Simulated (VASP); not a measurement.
Calculation: revTPSS meta-GGA, VASP's PBE PAW potentials (set 64) (plane waves; VASP). For the first row: Run with 520 eV cut-off, 15×15×15 Γ-centred mesh, first-order Methfessel-Paxton smearing of 0.10 eV, potentials Au.

| system | energy (eV/atom) |
|---|---|
| Au (fcc) | 38.1967 |
| Au atom | 41.8223 |

Atoms are spin-polarised in a large box without symmetry, with the spin fixed by Hund's rule, and may not be in the lowest state of each functional; no zero-point energy is added.  Spin-orbit coupling is left out, which shifts such energies by up to tenths of an eV for the heavy elements here.

The cohesive energy of Au is the energy of the free atom less that of the crystal per atom: 41.8223 − 38.1967 = 3.626 eV/atom. Measured: 3.830 eV/atom at 0 K (as given by Daniel Mejia-Rodriguez et al., Physical Review B (2018), arXiv:1807.09216; static lattice: zero-point vibration energy added).
